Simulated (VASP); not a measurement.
NiSe2, 12 atoms in the cell. Symmetry: Pa-3, No. 205, cubic system. The conventional cell has a = 5.940 Å, b = 5.940 Å, c = 5.940 Å, α = 90.00°, β = 90.00°, γ = 90.00°. Around Ni (site symmetry -3) lie 6 Se at 2.47 Å. Se (site symmetry 3) is surrounded by 3 Ni at 2.47 Å and 1 Se at 2.54 Å. 

* Program: VASP 6.6.1
* Task: single point
* Functional: PBE
* Potentials or basis: VASP PAW PBE potentials, release 64 (Ni, Se)
* Cutoff: 520 eV
* k mesh: 6 × 6 × 6
* Occupations: gaussian, width 0.1 eV
* Spin: no spin polarisation
* Dipole correction: no
* Further INCAR settings: ALGO = Normal; EDIFF = 1e-06; NBANDS = 56

Potentials or basis: VASP PAW PBE potentials, release 64 (Ni, Se).

Launch:

```bash
$ cat potpaw_PBE.64/Ni/POTCAR potpaw_PBE.64/Se/POTCAR > POTCAR
$ mpirun -np 1 vasp_std > vasp.out
```

Hardware: 1 thread of Intel(R) Xeon(R) Platinum 8559C (Emerald Rapids) (shared host).

Estimate the wall time of this run.

It took 4.6 min on 1 thread of Intel(R) Xeon(R) Platinum 8559C (Emerald Rapids) (shared host), peak memory 0.45 GiB. Counts: scf iterations 17, k points 24.
